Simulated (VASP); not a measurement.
# TaO2 (P4_2/mnm) in VASP: further runs, part 2 of 2

VASP 6.6.1. Earlier steps stand in the parts before.

## 3. Single point, r2SCAN (11.36 Å³/atom)

This run uses another cell than the first one, of 11.36 Å³/atom.

POSCAR reads:

```
TaO2
1.0
    4.9222343378      0.0000000000      0.0000000000
    0.0000000000      4.9222343378      0.0000000000
    0.0000000000      0.0000000000      2.8124253384
Ta O
2 4
Direct
    0.0000000000      0.0000000000      0.5000000000
    0.5000000000      0.5000000000      0.0000000000
    0.7161080197      0.2838919803      0.5000000000
    0.2838919803      0.7161080197      0.5000000000
    0.2161080197      0.2161080197      0.0000000000
    0.7838919803      0.7838919803      0.0000000000
```

INCAR.step1 reads:

```
SYSTEM = TaO2
  ALGO = Normal
  EDIFF = 1E-4
  ENCUT = 520
  GGA = PE
  ISMEAR = 0
  LASPH = .TRUE.
  LCHARG = .FALSE.
  LREAL = .FALSE.
  LWAVE = .TRUE.
  NBANDS = 32
  NELM = 60
  PREC = Accurate
  SIGMA = 0.1
```

INCAR.step2 reads:

```
SYSTEM = TaO2
  ALGO = Normal
  EDIFF = 1E-7
  ENCUT = 520
  ISIF = 2
  ISMEAR = 0
  ISTART = 1
  LASPH = .TRUE.
  LCHARG = .FALSE.
  LMIXTAU = .TRUE.
  LREAL = .FALSE.
  LWAVE = .FALSE.
  METAGGA = R2SCAN
  NBANDS = 32
  NELM = 60
  PREC = Accurate
  SIGMA = 0.1
```

KPOINTS reads:

```
k-points
0
G
  8 8 12
  0 0 0
```

Potentials or basis: VASP PAW PBE potentials, release 64 (Ta_pv, O).

Started as:

```console
$ cat potpaw_PBE.64/Ta_pv/POTCAR potpaw_PBE.64/O/POTCAR > POTCAR
$ cp INCAR.step1 INCAR
$ mpirun -np 1 vasp_std > vasp.out
$ cp INCAR.step2 INCAR
$ mpirun -np 1 vasp_std > vasp.out
```

It took 16 min on 1 thread of Intel Xeon 8259CL, shared host; peak memory 0.33 GiB.

It converged, with:

```
Free energy            : -137.8250 eV
Pressure               : 10.6 GPa
Band gap on the k mesh : zero (bands 23 and 24 overlap by 3.20 eV)
```

Stress tensor (GPa, compression positive):
```
10.48  0.00  0.00
 0.00 10.48  0.00
 0.00  0.00 10.71
```

Levels at points of the mesh, in eV from the Fermi level:
```
           k point  band 20  band 21  band 22  band 23  band 24  band 25  band 26  band 27  band 28  band 29
(0.00, 0.00, 0.00)    -4.52    -4.18    -3.65    -2.15    -1.71     0.53     1.98     1.98     3.45     4.39
(0.50, 0.00, 0.00)    -4.94    -4.44    -4.44    -1.10    -1.10     2.50     2.50     2.86     2.86     5.32
(0.50, 0.50, 0.00)    -5.29    -4.53    -4.53    -1.97    -1.97     2.05     2.05     2.93     2.93     5.12
(0.00, 0.00, 0.50)    -6.06    -4.97    -4.97     1.21     1.21     1.83     1.83     4.54     4.54     5.86
(0.50, 0.00, 0.50)    -5.57    -4.84    -4.84    -0.50    -0.50     2.41     2.41     4.59     4.59     5.21
(0.50, 0.50, 0.50)    -5.23    -4.40    -4.40     0.72     0.72     1.31     1.31     4.53     4.53     6.64
```

Caveat: the cell stands under pressure; the PAW data sets were made with another functional, which shifts forces and pressure a little; spin-orbit coupling is left out, which moves the levels of the heavy elements.

## 4. Single point, r2SCAN

This run uses another cell than the first one, of 11.71 Å³/atom.

POSCAR reads:

```
TaO2
1.0
    4.9684508651      0.0000000000      0.0000000000
    0.0000000000      4.9684508651      0.0000000000
    0.0000000000      0.0000000000      2.8457178677
Ta O
2 4
Direct
    0.0000000000      0.0000000000      0.5000000000
    0.5000000000      0.5000000000      0.0000000000
    0.7155708198      0.2844291802      0.5000000000
    0.2844291802      0.7155708198      0.5000000000
    0.2155708198      0.2155708198      0.0000000000
    0.7844291802      0.7844291802      0.0000000000
```

INCAR.step1 reads:

```
SYSTEM = TaO2
PREC = Accurate
ENCUT = 520
ISMEAR = 0
SIGMA = 0.1
LREAL = .FALSE.
LASPH = .TRUE.
NELM = 100
NBANDS = 32
GGA = PE
ALGO = Normal
EDIFF = 1E-4
LWAVE = .TRUE.
LCHARG = .FALSE.
```

INCAR.step2 reads:

```
SYSTEM = TaO2
PREC = Accurate
ENCUT = 520
EDIFF = 1E-7
ISMEAR = 0
SIGMA = 0.1
LREAL = .FALSE.
LASPH = .TRUE.
NELM = 100
ALGO = Normal
ISIF = 2
LWAVE = .FALSE.
LCHARG = .FALSE.
METAGGA = R2SCAN
LMIXTAU = .TRUE.
NBANDS = 32
ISTART = 1
```

KPOINTS reads:

```
regular mesh
0
G
  8 8 12
  0 0 0
```

Potentials or basis: VASP PAW PBE potentials, release 64 (Ta_pv, O).

Started as:

```console
$ cat potpaw_PBE.64/Ta_pv/POTCAR potpaw_PBE.64/O/POTCAR > POTCAR
$ cp INCAR.step1 INCAR
$ mpirun -np 1 vasp_std > vasp.out
$ cp INCAR.step2 INCAR
$ mpirun -np 1 vasp_std > vasp.out
```

OUTCAR:

```text
SYSTEM = TaO2
   PREC = Accurate
   ENCUT = 520
   EDIFF = 1E-7
   ISMEAR = 0
   LREAL = .FALSE.
   LASPH = .TRUE.
   NELM = 100
   ISIF = 2
   METAGGA = R2SCAN
   ISTART = 1

 ion  position               nearest neighbor table
   1  0.000  0.000  0.500-   3 2.00   4 2.00   5 2.08   6 2.08   5 2.08   6 2.08
   2  0.500  0.500  0.000-   5 2.00   6 2.00   3 2.08   4 2.08   3 2.08   4 2.08
   3  0.716  0.284  0.500-   1 2.00   2 2.08   2 2.08
   4  0.284  0.716  0.500-   1 2.00   2 2.08   2 2.08
   5  0.216  0.216  0.000-   2 2.00   1 2.08   1 2.08
[... 1051 lines left out ...]
  -------------------------------------------------------------------------------------
  Total        0.5218909      0.5218909      0.6332386      0.0000000      0.0000000      0.0000000
  in kB       11.9030016     11.9030016     14.4425571      0.0000000      0.0000000      0.0000000
  external PRESSURE =      12.7495201 kB  Pullay stress =       0.0000000 kB

 VOLUME and BASIS-vectors are now :
 -----------------------------------------------------------------------------
  energy-cutoff  :      520.00
  volume of cell :       70.25
      direct lattice vectors                 reciprocal lattice vectors
     4.968450865  0.000000000  0.000000000     0.201269979  0.000000000  0.000000000
     0.000000000  4.968450865  0.000000000     0.000000000  0.201269979  0.000000000
     0.000000000  0.000000000  2.845717868     0.000000000  0.000000000  0.351405180

 POSITION                                       TOTAL-FORCE (eV/Angst)
 -----------------------------------------------------------------------------------
      0.00000      0.00000      1.42286        -0.000000      0.000000     -0.000000
      2.48423      2.48423      0.00000        -0.000000      0.000000     -0.000000
      3.55528      1.41317      1.42286         0.004854     -0.004854     -0.000000
      1.41317      3.55528      1.42286        -0.004854      0.004854     -0.000000
      1.07105      1.07105      0.00000         0.004854      0.004854      0.000000
      3.89740      3.89740      0.00000        -0.004854     -0.004854     -0.000000
 -----------------------------------------------------------------------------------
    total drift:                                0.000000     -0.000000      0.000000

  FREE ENERGIE OF THE ION-ELECTRON SYSTEM (eV)
  ---------------------------------------------------
  free  energy   TOTEN  =      -137.9044507499 eV

  energy  without entropy=     -137.8966023326  energy(sigma->0) =     -137.90052654
```

OSZICAR.step1:

```text
N       E                     dE             d eps       ncg     rms          rms(c)
DAV:   1     0.409076897280E+03    0.40908E+03   -0.25972E+04  6728   0.148E+03
DAV:   2    -0.424274609302E+02   -0.45150E+03   -0.43422E+03  8184   0.422E+02
DAV:   3    -0.684773732741E+02   -0.26050E+02   -0.25762E+02  8400   0.101E+02
DAV:   4    -0.688042976179E+02   -0.32692E+00   -0.32642E+00  7944   0.121E+01
DAV:   5    -0.688095102243E+02   -0.52126E-02   -0.52106E-02  8656   0.130E+00    0.399E+01
DAV:   6    -0.591368735695E+02    0.96726E+01   -0.44778E+01  7840   0.423E+01    0.159E+01
DAV:   7    -0.589588182951E+02    0.17806E+00   -0.22337E+00  7704   0.934E+00    0.112E+01
DAV:   8    -0.589023179562E+02    0.56500E-01   -0.37408E-01  8296   0.498E+00    0.295E+00
DAV:   9    -0.588886609827E+02    0.13657E-01   -0.30886E-02  7840   0.136E+00    0.230E-01
DAV:  10    -0.588884097765E+02    0.25121E-03   -0.61306E-03  8344   0.526E-01    0.769E-02
DAV:  11    -0.588883828232E+02    0.26953E-04   -0.29464E-04  6576   0.114E-01
   1 F= -.58888383E+02 E0= -.58880939E+02  d E =-.148870E-01
```

Wall time 19 min (1 thread of Intel Xeon 8259CL, shared host); peak memory 0.33 GiB.

Results:

| Quantity | Value |
| --- | --- |
| Free energy | -137.9045 eV |
| Pressure | 1.3 GPa |
| Largest force | 0.007 eV/Å |
| Band gap on the k mesh | zero (bands 23 and 24 overlap by 3.06 eV) |

Forces in eV/Å, atoms in the order of the input:
```
Ta   0.000  0.000  0.000
Ta   0.000  0.000  0.000
O    0.005 -0.005  0.000
O   -0.005  0.005  0.000
O    0.005  0.005  0.000
O   -0.005 -0.005  0.000
```

Caveat: the PAW data sets were made with another functional, which shifts forces and pressure a little; spin-orbit coupling is left out, which moves the levels of the heavy elements.

## 5. Summary

```tsv
cell	gap on the mesh (eV)	pressure (GPa)
a = 4.875, b = 4.875, c = 2.778 Å, 6 atoms, atomic positions A	none	21.5
a = 4.922, b = 4.922, c = 2.812 Å, 6 atoms, atomic positions B	none	10.6
a = 4.968, b = 4.968, c = 2.846 Å, 6 atoms, atomic positions C	none	1.3
```

Alike in all rows: task single point; level r2SCAN; potentials or basis VASP PAW PBE potentials, release 64 (Ta_pv, O); no spin polarisation; k mesh 8 × 8 × 12; cutoff (eV) 520; smearing gaussian 0.1 eV.

Caveats: the PAW data sets were made with another functional, which shifts forces and pressure a little; spin-orbit coupling is left out, which moves the levels of the heavy elements; the cell stands under pressure (at least some runs).

Total energies depend on the potentials used, so only differences within one code and one set of settings carry meaning.
